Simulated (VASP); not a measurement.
# TiGa3 (I4/mmm) in VASP: a series of runs

The runs below take TiGa3 through electric field gradients, with PBEsol.

Program: VASP 6.6.1. These are calculated values, not measurements. Logs are shortened: lines on timing, memory, paths and dates and some standing lists are left out, and cuts for length are marked.

## 1. The cell of the first run

It takes space group I4/mmm (No. 139, tetragonal). The conventional cell has a = 3.827 Å, b = 3.827 Å, c = 8.734 Å, α = 90.00°, β = 90.00°, γ = 90.00°. Within 3.6 Å of Ti (site symmetry 4/mmm) lie 12 Ga at 2.71 to 2.90 Å. Ga (site symmetry 4/mmm) has 4 Ti at 2.71 Å and 8 Ga at 2.90 Å within 3.6 Å. Ga (site symmetry -4m2) has 8 Ga at 2.71 to 2.90 Å and 4 Ti at 2.90 Å within 3.6 Å.

## 2. Electric field gradients, PBEsol (equal xx and yy strain of +1 %)

Input file INCAR:

```
SYSTEM = TiGa3
  PREC = Accurate
  ENCUT = 520
  EDIFF = 1E-8
  ISMEAR = -1
  SIGMA = 0.05
  LREAL = .FALSE.
  LASPH = .TRUE.
  NELM = 100
  ALGO = Normal
  ISIF = 2
  LWAVE = .FALSE.
  LCHARG = .FALSE.
  GGA = PS
  LEFG = .TRUE.
  NBANDS = 34
```

Input file KPOINTS:

```
regular mesh
0
G
  14 14 14
  0 0 0
```

Input file POSCAR:

```
TiGa3
1.0
   -1.9134450000      1.9134450000      4.3670000000
    1.9134450000     -1.9134450000      4.3670000000
    1.9134450000      1.9134450000     -4.3670000000
Ti Ga
1 3
Direct
    0.0000000000      0.0000000000      0.0000000000
    0.5000000000      0.5000000000      0.0000000000
    0.7500000000      0.2500000000      0.5000000000
    0.2500000000      0.7500000000      0.5000000000
```

Potentials or basis: VASP PAW PBE potentials, release 64 (Ti_sv, Ga_d).

Launch:

```sh
cat potpaw_PBE.64/Ti_sv/POTCAR potpaw_PBE.64/Ga_d/POTCAR > POTCAR
mpirun -np 1 vasp_std > vasp.out
```

OUTCAR:

```text
SYSTEM = TiGa3
   PREC = Accurate
   ENCUT = 520
   EDIFF = 1E-8
   ISMEAR = -1
   LREAL = .FALSE.
   LASPH = .TRUE.
   NELM = 100
   ISIF = 2
   GGA = PS

 ion  position               nearest neighbor table
   1  0.000  0.000  0.000-   2 2.71   2 2.71   2 2.71   2 2.71   4 2.90   3 2.90   4 2.90   4 2.90
                             3 2.90   3 2.90   4 2.90   3 2.90
   2  0.500  0.500  0.000-   1 2.71   1 2.71   1 2.71   1 2.71   4 2.90   3 2.90   4 2.90   3 2.90
                             4 2.90   4 2.90   3 2.90   3 2.90
   3  0.750  0.250  0.500-   4 2.71   4 2.71   4 2.71   4 2.71   2 2.90   1 2.90   2 2.90   1 2.90
                             2 2.90   2 2.90   1 2.90   1 2.90
   4  0.250  0.750  0.500-   3 2.71   3 2.71   3 2.71   3 2.71   2 2.90   1 2.90   2 2.90   2 2.90
                             1 2.90   1 2.90   2 2.90   1 2.90

  LATTYP: Found a body centered tetragonal cell.
 ALAT       =     3.8268900000
 C/A-ratio  =     2.2822709824

  Lattice vectors:

 A1 = (  -1.9134450000,   1.9134450000,   4.3670000000)
 A2 = (   1.9134450000,  -1.9134450000,   4.3670000000)
 A3 = (   1.9134450000,   1.9134450000,  -4.3670000000)

Analysis of symmetry for initial positions (statically):
=====================================================================
 Subroutine PRICEL returns:
 Original cell was already a primitive cell.

 Routine SETGRP: Setting up the symmetry group for a
 body centered tetragonal supercell.

 Subroutine GETGRP returns: Found 16 space group operations
 (whereof 16 operations were pure point group operations)
 out of a pool of 16 trial point group operations.

The static configuration has the point symmetry D_4h.

Analysis of symmetry for dynamics (positions and initial velocities):
=====================================================================
 Subroutine PRICEL returns:
 Original cell was already a primitive cell.

 Routine SETGRP: Setting up the symmetry group for a
 body centered tetragonal supercell.

 Subroutine GETGRP returns: Found 16 space group operations
 (whereof 16 operations were pure point group operations)
 out of a pool of 16 trial point group operations.

The dynamic configuration has the point symmetry D_4h.

 Subroutine INISYM returns: Found 16 space group operations
 (whereof 16 operations are pure point group operations),
 and found     1 'primitive' translations

----------------------------------------------------------------------------------------

                                     Primitive cell

  volume of cell :      63.9551

  direct lattice vectors                    reciprocal lattice vectors
    -1.913445000  1.913445000  4.367000000     0.000000000  0.261308791  0.114495077
     1.913445000 -1.913445000  4.367000000     0.261308791  0.000000000  0.114495077
     1.913445000  1.913445000 -4.367000000     0.261308791  0.261308791  0.000000000

  length of vectors
     5.137434431  5.137434431  5.137434431     0.285291793  0.285291793  0.369546436

  position of ions in fractional coordinates (direct lattice)
     0.000000000  0.000000000  0.000000000
     0.500000000  0.500000000  0.000000000
     0.750000000  0.250000000  0.500000000
     0.250000000  0.750000000  0.500000000

  ion indices of the primitive-cell ions
   primitive index   ion index
                 1           1
                 2           2
                 3           3
                 4           4

----------------------------------------------------------------------------------------

 KPOINTS: regular mesh

Automatic generation of k-mesh.
 Grid dimensions read from file:
 generate k-points for:   14   14   14

 Generating k-lattice:

[... 41 lines left out ...]
  0.285714  0.142857 -0.000000     16.000000
 [... further k-points ...]
   k-points           NKPTS =    244   k-points in BZ     NKDIM =    244   number of bands    NBANDS=     34
   number of dos      NEDOS =    301   number of ions     NIONS =      4
   total plane-waves  NPLWV =  64000
   dimension x,y,z NGX =    40 NGY =   40 NGZ =   40
   dimension x,y,z NGXF=    80 NGYF=   80 NGZF=   80
   ions per type =               1   3
   NGX,Y,Z   is equivalent  to a cutoff of  12.94, 12.94, 12.94 a.u.
   NGXF,Y,Z  is equivalent  to a cutoff of  25.89, 25.89, 25.89 a.u.
 SYSTEM =  TiGa3
   PREC   = accura    normal or accurate (medium, high low for compatibility)
   ISTART =      0    job   : 0-new  1-cont  2-samecut
   ICHARG =      2    charge: 1-file 2-atom 10-const
   ISPIN  =      1    spin polarized calculation?
   LNONCOLLINEAR =      F non collinear calculations
   LSORBIT =      F    spin-orbit coupling
   LASPH  =      T    aspherical Exc in radial PAW
   ENCUT  =  520.0 eV  38.22 Ry    6.18 a.u.   9.55  9.55  9.55*2*pi/ulx,y,z
   NELM   =    100;   NELMIN=  2; NELMDL= -5     # of ELM steps
   EDIFF  = 0.1E-07   stopping-criterion for ELM
   LREAL  =      F    real-space projection
   EDIFFG = 0.1E-06   stopping-criterion for IOM
   NSW    =      0    number of steps for IOM
   IBRION =     -1    ionic relax: 0-MD 1-quasi-New 2-CG
   NFREE  =      0    steps in history (QN), initial steepest desc. (CG)
   ISIF   =      2    stress and relaxation
   ISYM   =      2    0-nonsym 1-usesym 2-fastsym
   POTIM  = 0.5000    time-step for ionic-motion
   TEBEG  =    0.0;   TEEND  =   0.0 temperature during run
   PSTRESS=    0.0 pullay stress
   NELECT =      51.0000    total number of electrons
   NUPDOWN=      -1.0000    fix difference up-down
   EMIN   =  10.00;   EMAX   =-10.00  energy-range for DOS
   EFERMI =   0.00;   METHOD = LEGACY
   ISMEAR =    -1;   SIGMA  =   0.05  broadening in eV -4-tet -1-fermi 0-gaus
   EFERMI_NEDOS =   21; number of points for ismear=-14 and -15
   IALGO  =     38    algorithm
   IMIX   =      4    mixing-type and parameters
     AMIX     =   0.40;   BMIX     =  1.00
     AMIX_MAG =   1.60;   BMIX_MAG =  1.00
  volume/ion in A,a.u.               =      15.99       107.90
  Fermi-wavevector in a.u.,A,eV,Ry     =   1.518121  2.868833 31.357247  2.304693
  Thomas-Fermi vector in A             =   2.627285
   LORBIT       =      0    0 simple, 1 ext, 2 COOP (PROOUT), +10 PAW based schemes
   GGA     = PS    functional components
   LHFCALC =     F    Hartree Fock is set to
   AEXX    =    0.0000 exact exchange contribution
   IVDW    =     0    specifies the selected vdW correction
   LEPSILON=     F    determine dielectric tensor
   LRPA    =     F    only Hartree local field effects (RPA)
 non-spin polarized calculation
  energy-cutoff  :      520.00
  volume of cell :       63.96
 maximum number of plane-waves:      1742
 NGX is ok and might be reduce to    40
   NGX = 19   NGY = 19   NGZ = 19

 number of electron      50.9999991 magnetization

 Free energy of the ion-electron system (eV)
  ---------------------------------------------------
  ext. energy  EPLUGINS =         0.00000000
  ---------------------------------------------------
  free energy    TOTEN  =       -20.08096767 eV

  energy without entropy =      -20.06802399  energy(sigma->0) =      -20.07449583

 E-fermi :   7.3399     XC(G=0): -12.0233

 val. band max:        7.3379926176   @ k =   0.2143   0.0000  -0.0000
 cond. band min:       7.3403894262   @ k =  -0.4286   0.4286   0.2143
 fundamental gap:      0.0023968085
 Fermi energy:         7.3399358890

 k-point     1 :       0.0000    0.0000    0.0000
  band No.  band energies     occupation
      1     -49.2577      2.00000
      2     -25.6677      2.00000
      3     -25.6677      2.00000
      4     -25.5802      2.00000
      5      -7.6192      2.00000
      6      -7.4976      2.00000
[... 877 lines left out ...]
     33      12.9114      0.00000
     34      14.2602      0.00000

 [... further k-points ...]
[... 5 lines left out ...]
  --------------------------------------------------------------------------------------
  -------------------------------------------------------------------------------------
  Total       -2.3413799     -2.3413799     -1.2467383      0.0000000      0.0000000      0.0000000
  in kB      -58.6553074    -58.6553074    -31.2327860      0.0000000      0.0000000      0.0000000
  external PRESSURE =     -49.5144670 kB  Pullay stress =       0.0000000 kB

 VOLUME and BASIS-vectors are now :
 -----------------------------------------------------------------------------
  energy-cutoff  :      520.00
  volume of cell :       63.96
      direct lattice vectors                 reciprocal lattice vectors
    -1.913445000  1.913445000  4.367000000     0.000000000  0.261308791  0.114495077
     1.913445000 -1.913445000  4.367000000     0.261308791  0.000000000  0.114495077
     1.913445000  1.913445000 -4.367000000     0.261308791  0.261308791  0.000000000

 POSITION                                       TOTAL-FORCE (eV/Angst)
 -----------------------------------------------------------------------------------
      0.00000      0.00000      0.00000         0.000000     -0.000000      0.000000
      0.00000      0.00000      4.36700         0.000000     -0.000000      0.000000
      0.00000      1.91344      2.18350         0.000000      0.000000     -0.000000
      1.91344      0.00000      2.18350        -0.000000      0.000000     -0.000000
 -----------------------------------------------------------------------------------
    total drift:                               -0.000000     -0.000000      0.000000

  FREE ENERGIE OF THE ION-ELECTRON SYSTEM (eV)
  ---------------------------------------------------
  free  energy   TOTEN  =       -20.0809676691 eV

  energy  without entropy=      -20.0680239881  energy(sigma->0) =      -20.07449583

 Electric field gradients (V/A^2)
---------------------------------------------------------------------
 ion       V_xx      V_yy      V_zz      V_xy      V_xz      V_yz
---------------------------------------------------------------------
   1       8.018     8.018   -16.036    -0.002    -0.001    -0.001
   2     -44.572   -44.572    89.144    -0.003    -0.001    -0.001
   3      12.387    12.387   -24.774    -0.003    -0.001    -0.001
   4      12.387    12.387   -24.774    -0.003    -0.001    -0.001
---------------------------------------------------------------------

 Electric field gradients after diagonalization (V/A^2)
 (convention: |V_zz| > |V_xx| > |V_yy|)
----------------------------------------------------------------------
 ion       V_xx      V_yy      V_zz     asymmetry (V_yy - V_xx)/ V_zz
----------------------------------------------------------------------
   1       8.020     8.016   -16.036       0.000
   2     -44.575   -44.569    89.144       0.000
   3      12.390    12.384   -24.774       0.000
   4      12.390    12.384   -24.774       0.000
----------------------------------------------------------------------

           NMR quadrupolar parameters

 Cq : quadrupolar parameter    Cq=e*Q*V_zz/h
 eta: asymmetry parameters     (V_yy - V_xx)/ V_zz
 Q  : nuclear electric quadrupole moment in mb (millibarn)
----------------------------------------------------------------------
 ion       Cq(MHz)       eta       Q (mb)
----------------------------------------------------------------------
   1      -0.039       0.000       1.000
   2       0.216       0.000       1.000
   3      -0.060       0.000       1.000
   4      -0.060       0.000       1.000
----------------------------------------------------------------------
```

It took 31 min on 1 thread of Intel Xeon 8259CL, shared host; peak memory 0.57 GiB.

What came out:

| Item | Value |
| --- | --- |
| Free energy | -20.0810 eV |
| Pressure | -5.0 GPa |
| Band gap on the k mesh | zero (an odd number of electrons rules out a gap without spin polarisation) |
| Largest electric field gradient by atom | Ti -16.0; Ga +89.1, -24.8 (each value once) V/Å² |

Electric field gradients, principal values (V/Å²):
```
atom    least   middle  greatest (by size)
1 Ti    8.016    8.020             -16.036
2 Ga  -44.569  -44.575              89.144
3 Ga   12.384   12.390             -24.774
4 Ga   12.384   12.390             -24.774
```

Caveat: the cell differs from its parent crystal (equal xx and yy strain of +1 %); the cell stands under tension; without QUAD_EFG the Cq values of the log hold for a quadrupole moment of 1 mb, not for the nuclei; the PAW data sets were made with another functional, which shifts forces and pressure a little.

(Continued in part 2 of 2.)
